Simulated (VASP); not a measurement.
## ZrN with AM05: from relaxation to properties

Wanted: the relaxed cell of ZrN and its properties. The steps: full relaxation (AM05), second relaxation, single point with fields (AM05), bands along the symmetry lines (AM05), total and projected DOS (AM05), core-level energies (AM05), vibrations at Γ (AM05) and independent-particle dielectric function (AM05). The start is a cell from a database of measured crystal structures.

Method: AM05; plane waves and PAW (Zr_sv, N), in VASP 6.6.1.

The database entry behind the starting cell differs from later determinations by our own check (an axis about 0.5 % long against later determinations), so it need not match the best structure at ambient conditions.

### 1. Set-up

Before any relaxation, the start is as follows. The structure is cubic, space group Fm-3m (No. 225). Conventional cell: a = 4.600 Å, b = 4.600 Å, c = 4.600 Å, α = 90.00°, β = 90.00°, γ = 90.00°. Zr has 6 N at 2.30 Å nearest. Nearest to N lie 6 Zr at 2.30 Å. Farther neighbours and most contacts between anions are not listed.

Coordinates:

```xyz
2
Lattice="0.0000 2.3000 2.3000 2.3000 0.0000 2.3000 2.3000 2.3000 0.0000" Properties=species:S:1:pos:R:3 pbc="T T T"
Zr    2.3000    2.3000    2.3000
N     0.0000    0.0000    0.0000
```

### 2. Full relaxation (AM05)

The start need not lie at this functional's minimum. ISIF = 3 frees volume, shape and positions, and EDIFFG sets the threshold on forces and stress at which the search stops. AM05 is built from the electron gas and the surface model, and does well on lattice constants.

The input, INCAR:

```
SYSTEM = ZrN
PREC = Accurate
ENCUT = 520
EDIFF = 1E-06
NELM = 100
ISMEAR = 0
SIGMA = 0.05
LREAL = .FALSE.
ALGO = Normal
GGA = AM
NBANDS = 14
LASPH = .TRUE.
LORBIT = 11
LWAVE = .FALSE.
LCHARG = .FALSE.
KPAR = 2
IBRION = 2
NSW = 60
ISIF = 3
EDIFFG = -0.01
```

The input, POSCAR:

```
ZrN
1.0
    0.0000000000      2.3000000000      2.3000000000
    2.3000000000      0.0000000000      2.3000000000
    2.3000000000      2.3000000000      0.0000000000
Zr N
1 1
Direct
    0.5000000000      0.5000000000      0.5000000000
    0.0000000000      0.0000000000      0.0000000000
```

The input, KPOINTS:

```
Automatic mesh
0
Gamma
7 7 7
0 0 0
```

Potentials, in the order of the species: Zr_sv and N (PBE family, release 64).

Started as:

```bash
$ mpirun -np 2 vasp_std
```

What it wrote:

```text
[banner, memory and clock lines left out]
running    2 mpi-ranks, on    1 nodes
 distrk:  each k-point on    1 cores,    2 groups
 distr:  one band on    1 cores,    1 groups

 POSCAR found type information on POSCAR ZrN
 POSCAR found :  2 types and       2 ions
|                                                                             |
|               ----> ADVICE to this user running VASP <----                  |
|                                                                             |
|     You enforced a specific xc type in the INCAR file but a different       |
|     [... a line on the potential file left out ...]
|     I HOPE YOU KNOW WHAT YOU ARE DOING!                                     |
|                                                                             |

 LDA part: xc-table for (Slater+PW92), standard interpolation
 POSCAR, INCAR and KPOINTS ok, starting setup
 FFT: planning ... GRIDC
 FFT: planning ... GRID_SOFT
 FFT: planning ... GRID
 WAVECAR not read
 entering main loop
       N       E                     dE             d eps       ncg     rms          rms(c)
DAV:   1     0.110984310305E+03    0.11098E+03   -0.90343E+03   560   0.120E+03
DAV:   2    -0.172118961366E+02   -0.12820E+03   -0.12074E+03   722   0.322E+02
DAV:   3    -0.240507747286E+02   -0.68389E+01   -0.67999E+01   878   0.662E+01
DAV:   4    -0.241569357140E+02   -0.10616E+00   -0.10610E+00   698   0.596E+00
DAV:   5    -0.241580280769E+02   -0.10924E-02   -0.10923E-02   712   0.519E-01    0.217E+01
DAV:   6    -0.211795845360E+02    0.29784E+01   -0.80644E+00   608   0.273E+01    0.838E+00
DAV:   7    -0.210522561699E+02    0.12733E+00   -0.63038E-01   664   0.721E+00    0.679E+00
DAV:   8    -0.210296850895E+02    0.22571E-01   -0.27916E-01   650   0.472E+00    0.319E+00
DAV:   9    -0.210161437711E+02    0.13541E-01   -0.66353E-02   638   0.221E+00    0.102E+00
DAV:  10    -0.210154706061E+02    0.67317E-03   -0.22586E-03   658   0.516E-01    0.299E-01
DAV:  11    -0.210153986570E+02    0.71949E-04   -0.43880E-04   662   0.194E-01    0.620E-02
DAV:  12    -0.210153939172E+02    0.47399E-05   -0.12694E-05   686   0.294E-02    0.435E-03
DAV:  13    -0.210153939565E+02   -0.39349E-07   -0.26630E-07   346   0.485E-03
   1 F= -.21015394E+02 E0= -.21014786E+02  d E =-.210154E+02
 curvature:   0.00 expect dE= 0.000E+00 dE for cont linesearch  0.000E+00
 trial: gam= 0.00000 g(F)=  0.456E-59 g(S)=  0.108E+00 ort = 0.000E+00 (trialstep = 0.100E+01)
 search vector abs. value=  0.108E+00
 bond charge predicted
       N       E                     dE             d eps       ncg     rms          rms(c)
DAV:   1    -0.218111817347E+02   -0.79579E+00   -0.28094E+01   626   0.552E+01    0.133E+01
DAV:   2    -0.210721141996E+02    0.73907E+00   -0.14167E+00   632   0.130E+01    0.380E+00
DAV:   3    -0.209373457429E+02    0.13477E+00   -0.88352E-01   792   0.775E+00    0.184E+00
DAV:   4    -0.209525941577E+02   -0.15248E-01   -0.14683E-02   704   0.123E+00    0.923E-01
DAV:   5    -0.209653814942E+02   -0.12787E-01   -0.15900E-02   900   0.686E-01    0.305E-01
DAV:   6    -0.209675645677E+02   -0.21831E-02   -0.30078E-03   912   0.345E-01    0.676E-02
DAV:   7    -0.209675689256E+02   -0.43579E-05   -0.43338E-05   594   0.762E-02    0.162E-02
DAV:   8    -0.209675741072E+02   -0.51816E-05   -0.33500E-06   632   0.224E-02    0.585E-03
DAV:   9    -0.209675738506E+02    0.25664E-06   -0.12967E-07   298   0.451E-03
   2 F= -.20967574E+02 E0= -.20966967E+02  d E =0.478201E-01
[...]
3 F= -.21035308E+02 E0= -.21034701E+02  d E =-.199139E-01
 curvature:  -0.17 expect dE=-0.497E-05 dE for cont linesearch -0.497E-05
 ZBRENT: interpolating
 opt :   0.3637  next Energy=   -21.035313 (dE=-0.199E-01)
 bond charge predicted
       N       E                     dE             d eps       ncg     rms          rms(c)
DAV:   1    -0.210353540117E+02   -0.46655E-04   -0.14122E-03   602   0.394E-01    0.872E-02
DAV:   2    -0.210353177477E+02    0.36264E-04   -0.80910E-05   650   0.969E-02    0.260E-02
DAV:   3    -0.210353110269E+02    0.67208E-05   -0.43795E-05   828   0.538E-02    0.116E-02
DAV:   4    -0.210353120934E+02   -0.10665E-05   -0.57289E-07   454   0.841E-03    0.654E-03
DAV:   5    -0.210353133912E+02   -0.12979E-05   -0.63438E-07   454   0.543E-03    0.224E-03
DAV:   6    -0.210353138336E+02   -0.44234E-06   -0.27833E-07   280   0.409E-03
   4 F= -.21035314E+02 E0= -.21034707E+02  d E =-.199199E-01
 curvature:  -0.16 expect dE=-0.575E-07 dE for cont linesearch -0.575E-07
 trial: gam= 0.00000 g(F)=  0.192E-59 g(S)=  0.356E-06 ort =-0.196E-03 (trialstep = 0.873E+00)
 search vector abs. value=  0.356E-06
 reached required accuracy - stopping structural energy minimisation
```

The job ended after 15 s (2 MPI ranks of Intel Xeon 6975P-C (Granite Rapids), shared host; peak memory 0.27 GiB).

The logs omit lines about the potential files and the build; timing stands in the text.

From OUTCAR (step 2):

```text
ion  position               nearest neighbor table
   1  0.500  0.500  0.500-   2 2.30   2 2.30   2 2.30   2 2.30   2 2.30   2 2.30
   2  0.000  0.000  0.000-   1 2.30   1 2.30   1 2.30   1 2.30   1 2.30   1 2.30

  LATTYP: Found a face centered cubic cell.
 ALAT       =     4.6000000000

 Subroutine GETGRP returns: Found 48 space group operations
 (whereof 48 operations were pure point group operations)

The static configuration has the point symmetry O_h .

 Found     20 irreducible k-points:

   k-points           NKPTS =     20   k-points in BZ     NKDIM =     20   number of bands    NBANDS=     14

   dimension x,y,z NGX =    24 NGY =   24 NGZ =   24
   dimension x,y,z NGXF=    48 NGYF=   48 NGZF=   48

   ENCUT  =  520.0 eV  38.22 Ry    6.18 a.u.   6.05  6.05  6.05*2*pi/ulx,y,z

   NELECT =      17.0000    total number of electrons

 k-points in reciprocal lattice and weights: Automatic mesh
   0.00000000  0.00000000  0.00000000       0.003
   0.14285714  0.00000000  0.00000000       0.023
   0.28571429  0.00000000  0.00000000       0.023
   0.42857143  0.00000000  0.00000000       0.023
   0.14285714  0.14285714  0.00000000       0.017
   0.28571429  0.14285714  0.00000000       0.070
   0.42857143  0.14285714  0.00000000       0.070
  -0.42857143  0.14285714  0.00000000       0.070
  -0.28571429  0.14285714  0.00000000       0.070
[...]
-0.42857143  0.42857143  0.14285714       0.070
  -0.28571429  0.42857143  0.14285714       0.070

 average (electrostatic) potential at core
       1 -71.6192       2 -57.3148

 E-fermi :  12.2913

 k-point     1 :       0.0000    0.0000    0.0000
  band No.  band energies     occupation
    ...
      7       9.4525      2.00000
      8       9.4525      2.00000
      9      11.7027      2.00000
     10      11.7027      2.00000
     11      11.7027      2.00000
     12      13.7493      0.00000
     13      13.7493      0.00000
     14      15.1934      0.00000

 k-point     2 :       0.1429    0.0000    0.0000
  band No.  band energies     occupation
    ...
      7       8.4733      2.00000
      8       8.4733      2.00000
      9      12.1503      1.99993
     10      12.2771      1.31246
     11      12.2771      1.31246
     12      15.1180      0.00000
     13      15.1180      0.00000
     14      16.2599      0.00000

 k-point     3 :       0.2857    0.0000    0.0000
  band No.  band energies     occupation
    ...
      4     -14.9413      2.00000
      5      -2.7603      2.00000
      6       5.9243      2.00000
      7       7.1586      2.00000
      8       7.1586      2.00000
      9      13.0544      0.00000
     10      13.6286      0.00000
     11      13.6286      0.00000
     12      17.6408      0.00000
     13      17.6408      0.00000
    ...

  Total        0.0022175      0.0022175      0.0022175     -0.0000000     -0.0000000      0.0000000
  in kB        0.1507986      0.1507986      0.1507986     -0.0000000     -0.0000000      0.0000000
  external PRESSURE =       0.1507986 kB  Pullay stress =       0.0000000 kB

  energy-cutoff  :      520.00
  volume of cell :       23.56
      direct lattice vectors                 reciprocal lattice vectors
     0.000000000  2.275360842  2.275360842    -0.219745366  0.219745366  0.219745366
     2.275360842  0.000000000  2.275360842     0.219745366 -0.219745366  0.219745366
     2.275360842  2.275360842  0.000000000     0.219745366  0.219745366 -0.219745366

 POSITION                                       TOTAL-FORCE (eV/Angst)
 -----------------------------------------------------------------------------------
      2.27536      2.27536      2.27536         0.000000     -0.000000      0.000000
      4.55072      4.55072      4.55072         0.000000      0.000000     -0.000000
 -----------------------------------------------------------------------------------
    total drift:                                0.000000     -0.000000     -0.000000

  FREE ENERGIE OF THE ION-ELECTRON SYSTEM (eV)
  ---------------------------------------------------
  free  energy   TOTEN  =       -21.0353138336 eV

  energy  without entropy=      -21.0340994235  energy(sigma->0) =      -21.03470663

 reached required accuracy - stopping structural energy minimisation

 total charge
# of ion       s       p       d       tot
------------------------------------------
    1        2.167   6.037   1.710   9.913
    2        1.237   2.471   0.000   3.708
--------------------------------------------------
tot          3.403   8.508   1.710  13.621

[... 3 further parts left out ...]
```

CONTCAR:

```
ZrN
   1.00000000000000
     0.0000000000000000    2.2753608422814664    2.2753608422814664
     2.2753608422814664    0.0000000000000000    2.2753608422814664
     2.2753608422814664    2.2753608422814664    0.0000000000000000
  Zr              N
     1     1
Direct
     0.5000000000000000    0.5000000000000000    0.5000000000000000
     1.0000000000000000    1.0000000000000000    1.0000000000000000
```

This run has no spin polarisation. Its electron count is odd, so without a moment it is a metal by construction. The k-mesh is coarse for a metal. The PAW data sets were made with PBE, which is usual practice but a small mismatch for other functionals. The run keeps the 48 symmetry operations of its start, so it cannot find a distortion of lower symmetry.

The steps of the relaxation:

```
step  energy less that of the first step (eV)  largest force (eV/Å)  pressure (GPa)  volume (Å³)
   1                                   0.0000                0.0000           -8.04        24.33
   2                                   0.0478                0.0000           17.36        22.25
   3                                  -0.0199                0.0000           -0.14        23.58
   4                                  -0.0199                0.0000            0.02        23.56
```

```
conventional cell, symmetrised  before  after  change
                         a (Å)   4.600  4.551  -1.1 %
                         b (Å)   4.600  4.551  -1.1 %
                         c (Å)   4.600  4.551  -1.1 %
              volume (Å³/atom)   12.17  11.78  -3.2 %
```

The relaxed structure:

```
Zr N
1.0
     0.00000    2.27536    2.27536
     2.27536    0.00000    2.27536
     2.27536    2.27536    0.00000
Zr N
1 1
Direct
  0.50000 0.50000 0.50000
  0.00000 0.00000 0.00000
```

Numbers from this step:

| Item | Value |
| --- | --- |
| electrons | 17 |
| bands | 14 |
| irreducible k-points | 20 |
| symmetry operations | 48 |
| free energy (TOTEN) | -21.04 eV |
| energy at zero smearing | -21.03 eV |
| Fermi energy | 12.29 eV |
| pressure | 0.01508 GPa |
| metallic | yes |
| SCF cycles over all ionic steps | 36 |

It ends with forces that vanish by symmetry and a pressure of 0.02 GPa. The volume lies -3.2 % from that of the database's start, which holds the thermal and zero-point expansion of its experiment.

### 3. Second relaxation

A relaxation keeps the plane waves of the cell it began with, so it is repeated from the new cell, on a basis made for it.

INCAR is that of step 2.

The input, POSCAR:

```
ZrN
1.0
    0.0000000000      2.2753608423      2.2753608423
    2.2753608423      0.0000000000      2.2753608423
    2.2753608423      2.2753608423      0.0000000000
Zr N
1 1
Direct
    0.5000000000      0.5000000000      0.5000000000
    0.0000000000      0.0000000000      0.0000000000
```

KPOINTS is that of step 2.

Started as:

```bash
$ mpirun -np 2 vasp_std
```

What it wrote:

```text
[banner, memory and clock lines left out]
running    2 mpi-ranks, on    1 nodes
 distrk:  each k-point on    1 cores,    2 groups
 distr:  one band on    1 cores,    1 groups

 POSCAR found type information on POSCAR ZrN
 POSCAR found :  2 types and       2 ions
 [... a notice as in an earlier step ...]

 LDA part: xc-table for (Slater+PW92), standard interpolation
 POSCAR, INCAR and KPOINTS ok, starting setup
 FFT: planning ... GRIDC
 FFT: planning ... GRID_SOFT
 FFT: planning ... GRID
 WAVECAR not read
 entering main loop
       N       E                     dE             d eps       ncg     rms          rms(c)
DAV:   1     0.107153754846E+03    0.10715E+03   -0.90633E+03   560   0.121E+03
DAV:   2    -0.179338032763E+02   -0.12509E+03   -0.11954E+03   758   0.328E+02
DAV:   3    -0.239807149996E+02   -0.60469E+01   -0.60270E+01   826   0.648E+01
DAV:   4    -0.241611828066E+02   -0.18047E+00   -0.18042E+00   730   0.664E+00
DAV:   5    -0.241625108078E+02   -0.13280E-02   -0.13280E-02   696   0.618E-01    0.232E+01
DAV:   6    -0.211752969358E+02    0.29872E+01   -0.78698E+00   614   0.276E+01    0.903E+00
DAV:   7    -0.210674603358E+02    0.10784E+00   -0.60153E-01   664   0.714E+00    0.732E+00
DAV:   8    -0.210492303867E+02    0.18230E-01   -0.26253E-01   644   0.460E+00    0.352E+00
DAV:   9    -0.210350943818E+02    0.14136E-01   -0.66221E-02   626   0.220E+00    0.109E+00
DAV:  10    -0.210345372385E+02    0.55714E-03   -0.21206E-03   674   0.509E-01    0.349E-01
DAV:  11    -0.210344519469E+02    0.85292E-04   -0.46431E-04   662   0.200E-01    0.621E-02
DAV:  12    -0.210344473621E+02    0.45848E-05   -0.11481E-05   692   0.292E-02    0.431E-03
DAV:  13    -0.210344473886E+02   -0.26475E-07   -0.24483E-07   360   0.474E-03
   1 F= -.21034447E+02 E0= -.21033840E+02  d E =-.210344E+02
 curvature:   0.00 expect dE= 0.000E+00 dE for cont linesearch  0.000E+00
 trial: gam= 0.00000 g(F)=  0.720E-60 g(S)=  0.106E-05 ort = 0.000E+00 (trialstep = 0.100E+01)
 search vector abs. value=  0.106E-05
 reached required accuracy - stopping structural energy minimisation
```

Wall time 5 s (2 MPI ranks); peak memory 0.25 GiB.

From OUTCAR (step 3):

```text
  LATTYP: Found a face centered cubic cell.
 ALAT       =     4.5507216846

The static configuration has the point symmetry O_h .

 Found     20 irreducible k-points:

   ENCUT  =  520.0 eV  38.22 Ry    6.18 a.u.   5.98  5.98  5.98*2*pi/ulx,y,z

   NELECT =      17.0000    total number of electrons

 E-fermi :  12.2913

 k-point     1 :       0.0000    0.0000    0.0000
  band No.  band energies     occupation
    ...
      7       9.4525      2.00000
      8       9.4525      2.00000
      9      11.7027      2.00000
     10      11.7027      2.00000
     11      11.7027      2.00000
     12      13.7494      0.00000
     13      13.7494      0.00000
     14      15.1938      0.00000

 k-point     2 :       0.1429    0.0000    0.0000
  band No.  band energies     occupation
    ...
      7       8.4733      2.00000
      8       8.4733      2.00000
      9      12.1503      1.99993
     10      12.2771      1.31246
     11      12.2771      1.31246
     12      15.1181      0.00000
     13      15.1181      0.00000
     14      16.2601      0.00000

  Total        0.0038346      0.0038346      0.0038346     -0.0000000      0.0000000     -0.0000000
  in kB        0.2607679      0.2607679      0.2607679     -0.0000000      0.0000000     -0.0000000
  external PRESSURE =       0.2607679 kB  Pullay stress =       0.0000000 kB

 POSITION                                       TOTAL-FORCE (eV/Angst)
 -----------------------------------------------------------------------------------
      2.27536      2.27536      2.27536         0.000000     -0.000000      0.000000
      0.00000      0.00000      0.00000        -0.000000      0.000000     -0.000000
 -----------------------------------------------------------------------------------
    total drift:                                0.000000     -0.000000      0.000000

  FREE ENERGIE OF THE ION-ELECTRON SYSTEM (eV)
  ---------------------------------------------------
  free  energy   TOTEN  =       -21.0344473886 eV

  energy  without entropy=      -21.0332329778  energy(sigma->0) =      -21.03384018

 total charge
# of ion       s       p       d       tot
------------------------------------------
    1        2.167   6.036   1.710   9.913
    2        1.237   2.471   0.000   3.709
--------------------------------------------------
tot          3.404   8.508   1.710  13.622

[... 6 parts as in an earlier step ...]

[... 6 further parts left out ...]
```

CONTCAR:

```
ZrN
   1.00000000000000
     0.0000000000000000    2.2753608423000000    2.2753608423000000
     2.2753608423000000    0.0000000000000000    2.2753608423000000
     2.2753608423000000    2.2753608423000000    0.0000000000000000
  Zr              N
     1     1
Direct
     0.5000000000000000    0.5000000000000000    0.5000000000000000
     0.0000000000000000    0.0000000000000000    0.0000000000000000
```

Little changed from the start: no atom moved by 0.005 Å and no cell edge by 0.1 %.

This step gave:

```
free energy (TOTEN)             : -21.03 eV
pressure                        : 0.02608 GPa
SCF cycles over all ionic steps : 13
```

It ends with forces that vanish by symmetry and a pressure of 0.03 GPa. The volume moved by under 0.01 %: the run met its threshold at the first step.

(Part 1 of 4 ends here.)

[Lines on the potential files, build, host, timing and source positions are cut from VASP's logs without a mark.]

[Logs are printed without paths, hosts, clocks, repeated set-up lines and the standing remarks that a program may print on its own settings, such as how far it seeks lower states.]

[Hosts, paths, dates, database ids (printed as entryN), source tags and the programs' standing remarks are cut or masked in the printed files.]

[A measured line is paired with the nearest computed mode of its activity, which favours agreement.]

[In band tables of VASP the shares of atoms and orbitals are scaled to a sum of 1 inside the atoms' spheres.]
